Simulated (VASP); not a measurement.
# EuCd2P2 (P-3m1) in VASP: relaxation of the atoms with PBEsol

Aim: the relaxation of the atoms of EuCd2P2 with PBEsol.

Everything below comes from runs of VASP 6.6.1. Logs are shortened: lines on timing, memory, paths and dates and some standing lists are left out, and cuts for length are marked.

### Step 1. The cell of the first run

The structure is trigonal, space group P-3m1 (No. 164). Conventional cell: a = 4.340 Å, b = 4.340 Å, c = 7.133 Å, α = 90.00°, β = 90.00°, γ = 120.00°. Within 4.0 Å of Eu (site symmetry -3m) lie 6 P at 3.06 Å and 6 Cd at 3.60 Å. Cd (site symmetry 3m) has 4 P at 2.64 to 2.79 Å and 3 Cd at 3.19 Å and 3 Eu at 3.60 Å within 3.6 Å. P (site symmetry 3m) has 4 Cd at 2.64 to 2.79 Å and 3 Eu at 3.06 Å within 3.5 Å.

### Step 2. Relaxation of the atoms, PBEsol, collinear spin, ferromagnetic start

INCAR reads:

```
  PREC = Accurate
  ENCUT = 520
  EDIFF = 1E-7
  ISMEAR = -1
  SIGMA = 0.05
  LREAL = F
  LASPH = T
  NELM = 200
  ALGO = Normal
  ISIF = 2
  LWAVE = F
  LCHARG = F
  ISPIN = 2
  MAGMOM = 7 0 0 0 0
  LORBIT = 11
  LMAXMIX = 6
  GGA = PS
  IBRION = 2
  NSW = 80
  EDIFFG = -0.01
  GGA_COMPAT = F
  NELMIN = 4
  KPAR = 4
```

KPOINTS reads:

```
regular mesh
0
Gamma
  6 6 3
```

POSCAR reads:

```
EuCd2P2
1.0
    4.3397290000      0.0000000000      0.0000000000
   -2.1698640000      3.7583150000      0.0000000000
    0.0000000000      0.0000000000      7.1326170000
Eu Cd P
1 2 2
Direct
    0.0000000000      0.0000000000      0.0000000000
    0.6666666667      0.3333333333      0.3615910000
    0.3333333333      0.6666666667      0.6384090000
    0.6666666667      0.3333333333      0.7529720000
    0.3333333333      0.6666666667      0.2470280000
```

Potentials or basis: VASP PAW PBE potentials, release 64 (Eu, Cd, P).

On the command line:

```
> cat potpaw_PBE.64/Eu/POTCAR potpaw_PBE.64/Cd/POTCAR potpaw_PBE.64/P/POTCAR > POTCAR
> mpirun -np 4 vasp_std > vasp.out
```

OUTCAR:

```text
PREC = Accurate
   ENCUT = 520
   EDIFF = 1E-7
   ISMEAR = -1
   LREAL = F
   LASPH = T
   NELM = 200
   ISIF = 2
   ISPIN = 2
   LORBIT = 11
   GGA = PS
   IBRION = 2
   NSW = 80
   EDIFFG = -0.01
   NELMIN = 4

 ion  position               nearest neighbor table
   1  0.000  0.000  0.000-   5 3.06   4 3.06   5 3.06   4 3.06   4 3.06   5 3.06   3 3.60   2 3.60
                             3 3.60   2 3.60   3 3.60   2 3.60
   2  0.667  0.333  0.362-   5 2.64   5 2.64   5 2.64   4 2.79   3 3.19   3 3.19   3 3.19   1 3.60
                             1 3.60   1 3.60
   3  0.333  0.667  0.638-   4 2.64   4 2.64   4 2.64   5 2.79   2 3.19   2 3.19   2 3.19   1 3.60
                             1 3.60   1 3.60
   4  0.667  0.333  0.753-   3 2.64   3 2.64   3 2.64   2 2.79   1 3.06   1 3.06   1 3.06
   5  0.333  0.667  0.247-   2 2.64   2 2.64   2 2.64   3 2.79   1 3.06   1 3.06   1 3.06

  LATTYP: Found a hexagonal cell.
 ALAT       =     4.3397290000
 C/A-ratio  =     1.6435627662

  Lattice vectors:

 A1 = (   4.3397290000,   0.0000000000,   0.0000000000)
 A2 = (  -2.1698640000,   3.7583150000,   0.0000000000)
 A3 = (   0.0000000000,   0.0000000000,   7.1326170000)

Analysis of symmetry for initial positions (statically):
=====================================================================
 Subroutine PRICEL returns:
 Original cell was already a primitive cell.

 Routine SETGRP: Setting up the symmetry group for a
 hexagonal supercell.

 Subroutine GETGRP returns: Found 12 space group operations
 (whereof 12 operations were pure point group operations)
 out of a pool of 24 trial point group operations.

The static configuration has the point symmetry D_3d.

Analysis of symmetry for dynamics (positions and initial velocities):
=====================================================================
 Subroutine PRICEL returns:
 Original cell was already a primitive cell.

 Routine SETGRP: Setting up the symmetry group for a
 hexagonal supercell.

 Subroutine GETGRP returns: Found 12 space group operations
 (whereof 12 operations were pure point group operations)
 out of a pool of 24 trial point group operations.

The dynamic configuration has the point symmetry D_3d.

Analysis of structural, dynamic, and magnetic symmetry:
=====================================================================
 Subroutine PRICEL returns:
 Original cell was already a primitive cell.

 Routine SETGRP: Setting up the symmetry group for a
 hexagonal supercell.

 Subroutine GETGRP returns: Found 12 space group operations
 (whereof 12 operations were pure point group operations)
 out of a pool of 24 trial point group operations.

The overall configuration has the point symmetry D_3d.

 Subroutine INISYM returns: Found 12 space group operations
 (whereof 12 operations are pure point group operations),
 and found     1 'primitive' translations

----------------------------------------------------------------------------------------

                                     Primitive cell

  volume of cell :     116.3335

  direct lattice vectors                    reciprocal lattice vectors
     4.339729000  0.000000000  0.000000000     0.230429135  0.133038312  0.000000000
    -2.169864000  3.758315000  0.000000000     0.000000000  0.266076686  0.000000000
     0.000000000  0.000000000  7.132617000     0.000000000  0.000000000  0.140200995

  length of vectors
     4.339729000  4.339728265  7.132617000     0.266076641  0.266076686  0.140200995

  position of ions in fractional coordinates (direct lattice)
     0.000000000  0.000000000  0.000000000
     0.666666667  0.333333333  0.361591000
     0.333333333  0.666666667  0.638409000
     0.666666667  0.333333333  0.752972000
     0.333333333  0.666666667  0.247028000

  ion indices of the primitive-cell ions
   primitive index   ion index
                 1           1
                 2           2
                 3           3
                 4           4
                 5           5

----------------------------------------------------------------------------------------

 KPOINTS: regular mesh

Automatic generation of k-mesh.
 Grid dimensions read from file:
 generate k-points for:    6    6    3

 Generating k-lattice:

  Cartesian coordinates                     Fractional coordinates (reciprocal lattice)
     0.038404856  0.022173052  0.000000000     0.166666667  0.000000000  0.000000000
     0.000000000  0.044346114  0.000000000     0.000000000  0.166666667  0.000000000
     0.000000000  0.000000000  0.046733665     0.000000000  0.000000000  0.333333333

  Length of vectors
     0.044346107  0.044346114  0.046733665

  Shift w.r.t. Gamma in fractional coordinates (k-lattice)
     0.000000000  0.000000000  0.000000000

 Subroutine IBZKPT returns following result:
 ===========================================

 Found     17 irreducible k-points:

 Following reciprocal coordinates:
            Coordinates               Weight
  0.000000  0.000000  0.000000      1.000000
  0.166667  0.000000  0.000000      6.000000
  0.333333  0.000000  0.000000      6.000000
  0.500000  0.000000  0.000000      3.000000
  0.166667  0.166667  0.000000      6.000000
  0.333333  0.166667  0.000000     12.000000
[... 9 lines left out ...]
 -0.166667  0.500000  0.333333     12.000000
  0.333333  0.333333  0.333333      4.000000
   k-points           NKPTS =     17   k-points in BZ     NKDIM =     17   number of bands    NBANDS=     34
   number of dos      NEDOS =    301   number of ions     NIONS =      5
   total plane-waves  NPLWV =  55296
   dimension x,y,z NGX =    32 NGY =   32 NGZ =   54
   dimension x,y,z NGXF=    64 NGYF=   64 NGZF=  108
   ions per type =               1   2   2
   NGX,Y,Z   is equivalent  to a cutoff of  12.26, 12.26, 12.59 a.u.
   NGXF,Y,Z  is equivalent  to a cutoff of  24.52, 24.52, 25.17 a.u.
 SYSTEM =  unknown system
   PREC   = accura    normal or accurate (medium, high low for compatibility)
   ISTART =      0    job   : 0-new  1-cont  2-samecut
   ICHARG =      2    charge: 1-file 2-atom 10-const
   ISPIN  =      2    spin polarized calculation?
   LNONCOLLINEAR =      F non collinear calculations
   LSORBIT =      F    spin-orbit coupling
   LASPH  =      T    aspherical Exc in radial PAW
   ENCUT  =  520.0 eV  38.22 Ry    6.18 a.u.   8.07  8.07 13.26*2*pi/ulx,y,z
   NELM   =    200;   NELMIN=  4; NELMDL= -5     # of ELM steps
   EDIFF  = 0.1E-06   stopping-criterion for ELM
   LREAL  =      F    real-space projection
   EDIFFG = -.1E-01   stopping-criterion for IOM
   NSW    =     80    number of steps for IOM
   IBRION =      2    ionic relax: 0-MD 1-quasi-New 2-CG
   NFREE  =      1    steps in history (QN), initial steepest desc. (CG)
   ISIF   =      2    stress and relaxation
   ISYM   =      2    0-nonsym 1-usesym 2-fastsym
   POTIM  = 0.5000    time-step for ionic-motion
   TEBEG  =    0.0;   TEEND  =   0.0 temperature during run
   PSTRESS=    0.0 pullay stress
   NELECT =      51.0000    total number of electrons
   NUPDOWN=      -1.0000    fix difference up-down
   EMIN   =  10.00;   EMAX   =-10.00  energy-range for DOS
   EFERMI =   0.00;   METHOD = LEGACY
   ISMEAR =    -1;   SIGMA  =   0.05  broadening in eV -4-tet -1-fermi 0-gaus
   EFERMI_NEDOS =   21; number of points for ismear=-14 and -15
   IALGO  =     38    algorithm
   IMIX   =      4    mixing-type and parameters
     AMIX     =   0.40;   BMIX     =  1.00
     AMIX_MAG =   1.60;   BMIX_MAG =  1.00
  volume/ion in A,a.u.               =      23.27       157.01
  Fermi-wavevector in a.u.,A,eV,Ry     =   1.243646  2.350150 21.043512  1.546655
  Thomas-Fermi vector in A             =   2.377947
   LORBIT       =     11    0 simple, 1 ext, 2 COOP (PROOUT), +10 PAW based schemes
   GGA     = PS    functional components
   LHFCALC =     F    Hartree Fock is set to
   AEXX    =    0.0000 exact exchange contribution
   IVDW    =     0    specifies the selected vdW correction
   LEPSILON=     F    determine dielectric tensor
   LRPA    =     F    only Hartree local field effects (RPA)
 conjugate gradient relaxation of ions
 spin polarized calculation
  energy-cutoff  :      520.00
  volume of cell :      116.33
 maximum number of plane-waves:      3148
   NGX = 17   NGY = 17   NGZ = 27

--------------------------------------- Ionic step        1  -------------------------------------------

 number of electron      50.9999990 magnetization       6.9637361

 Free energy of the ion-electron system (eV)
  ---------------------------------------------------
  ext. energy  EPLUGINS =         0.00000000
  ---------------------------------------------------
  free energy    TOTEN  =       -28.73198917 eV

  energy without entropy =      -28.71769951  energy(sigma->0) =      -28.72484434

------------------------ aborting loop because EDIFF is reached ----------------------------------------

  FORCE on cell =-STRESS in cart. coord.  units (eV):
  Direction    XX          YY          ZZ          XY          YZ          ZX
  --------------------------------------------------------------------------------------
  -------------------------------------------------------------------------------------
  Total       -1.8345783     -1.8345777     -2.3623714     -0.0000002      0.0000000      0.0000000
  in kB      -25.2663283    -25.2663207    -32.5352441     -0.0000034      0.0000000      0.0000000
  external PRESSURE =     -27.6892977 kB  Pullay stress =       0.0000000 kB
[... 63 lines left out ...]
  energy  without entropy=      -28.7189814616  energy(sigma->0) =      -28.72600671

--------------------------------------- Ionic step        3  -------------------------------------------

 number of electron      50.9999990 magnetization       6.9634119

 Free energy of the ion-electron system (eV)
  ---------------------------------------------------
  ext. energy  EPLUGINS =         0.00000000
  ---------------------------------------------------
  free energy    TOTEN  =       -28.73403131 eV

  energy without entropy =      -28.72053515  energy(sigma->0) =      -28.72728323

 E-fermi :   4.1471     XC(G=0): -10.2873

 val. band max:        4.1444680400   @ k =   0.0000   0.0000   0.3333
 cond. band min:       4.2021126500   @ k =   0.0000   0.0000   0.0000
 fundamental gap:      0.0576446100
 Fermi energy:         4.1471368018

 spin component 1

 k-point     1 :       0.0000    0.0000    0.0000
  band No.  band energies     occupation
      1     -37.3452      1.00000
      2     -16.2368      1.00000
      3     -16.0897      1.00000
      4     -16.0897      1.00000
      5      -7.6676      1.00000
      6      -7.0178      1.00000
[... 618 lines left out ...]
     33       7.1460      0.00000
     34       7.1460      0.00000
 Fermi energy:         4.1471368018

 spin component 2

 k-point     1 :       0.0000    0.0000    0.0000
  band No.  band energies     occupation
      1     -34.2934      1.00000
      2     -14.0567      1.00000
      3     -13.8544      1.00000
      4     -13.8544      1.00000
      5      -7.6403      1.00000
      6      -6.9762      1.00000
[... 650 lines left out ...]
  FREE ENERGIE OF THE ION-ELECTRON SYSTEM (eV)
  ---------------------------------------------------
  free  energy   TOTEN  =       -28.7340313107 eV

  energy  without entropy=      -28.7205351506  energy(sigma->0) =      -28.72728323

 reached required accuracy - stopping structural energy minimisation

 total charge

# of ion       s       p       d       f       tot
--------------------------------------------------
    1        2.027   5.716   0.329   6.648  14.721
    2        0.468   0.345   9.514   0.000  10.327
    3        0.468   0.345   9.514   0.000  10.327
    4        1.032   1.444   0.000   0.000   2.476
    5        1.032   1.444   0.000   0.000   2.476
--------------------------------------------------
tot          5.027   9.294  19.358   6.648  40.327

 magnetization (x)

# of ion       s       p       d       f       tot
--------------------------------------------------
    1       -0.010  -0.100   0.075   6.614   6.580
    2        0.003   0.001   0.001   0.000   0.005
    3        0.003   0.001   0.001   0.000   0.005
    4       -0.003  -0.020   0.000   0.000  -0.023
    5       -0.003  -0.020   0.000   0.000  -0.023
--------------------------------------------------
tot         -0.010  -0.137   0.078   6.614   6.544
```

It took 4.3 min on 4 MPI ranks of Intel Xeon Platinum 8259CL at 2.50GHz (Skylake/Cascade Lake), shared host; peak memory 0.35 GiB.

Results:

```yaml
Free_energy: -28.7340 eV
Energy_gained_by_relaxing: 0.4 meV/atom
Ionic_steps: 3
Pressure_after_relaxing: -2.9 GPa
Largest_force_after_relaxing: 0.004 eV/Å
Band_gap_on_the_k_mesh: zero (filled and empty bands overlap)
Net_moment: 6.96 μB per cell
Site_moments: Eu +6.58; Cd +0.01; P -0.02 μB
Valence_electrons_inside_the_program's_atomic_spheres: Eu 14.72; Cd 10.33; P 2.48
```

Forces in eV/Å, atoms in the order of the input:
```
Eu   0.000  0.000  0.000
Cd   0.000  0.000  0.004
Cd   0.000  0.000 -0.004
P    0.000  0.000  0.001
P    0.000  0.000 -0.001
```

Stress tensor (GPa, compression positive):
```
-2.63  0.00  0.00
 0.00 -2.63  0.00
 0.00  0.00 -3.48
```

The path:
```tsv
step	energy change (eV)	largest force (eV/Å)	pressure (GPa)
1	0.0000	0.1121	-2.77
2	-0.0010	0.0787	-2.82
3	-0.0020	0.0035	-2.91
```

Final structure:
```
Eu Cd P
1.0
     4.33973    0.00000    0.00000
    -2.16986    3.75832    0.00000
     0.00000    0.00000    7.13262
Eu Cd P
1 2 2
Direct
  0.00000 0.00000 0.00000
  0.66667 0.33333 0.36131
  0.33333 0.66667 0.63869
  0.66667 0.33333 0.75550
  0.33333 0.66667 0.24449
```

Caveat: the PAW data sets were made with another functional, which shifts forces and pressure a little; spin-orbit coupling is left out, which moves the levels of the heavy elements; a cell with one magnetic atom can't hold antiferromagnetic order, which such compounds often take; semilocal functionals describe open f shells poorly, which spoils levels, moments and volumes.

The gap in the log of VASP goes by the Fermi energy; the results here count the filled bands.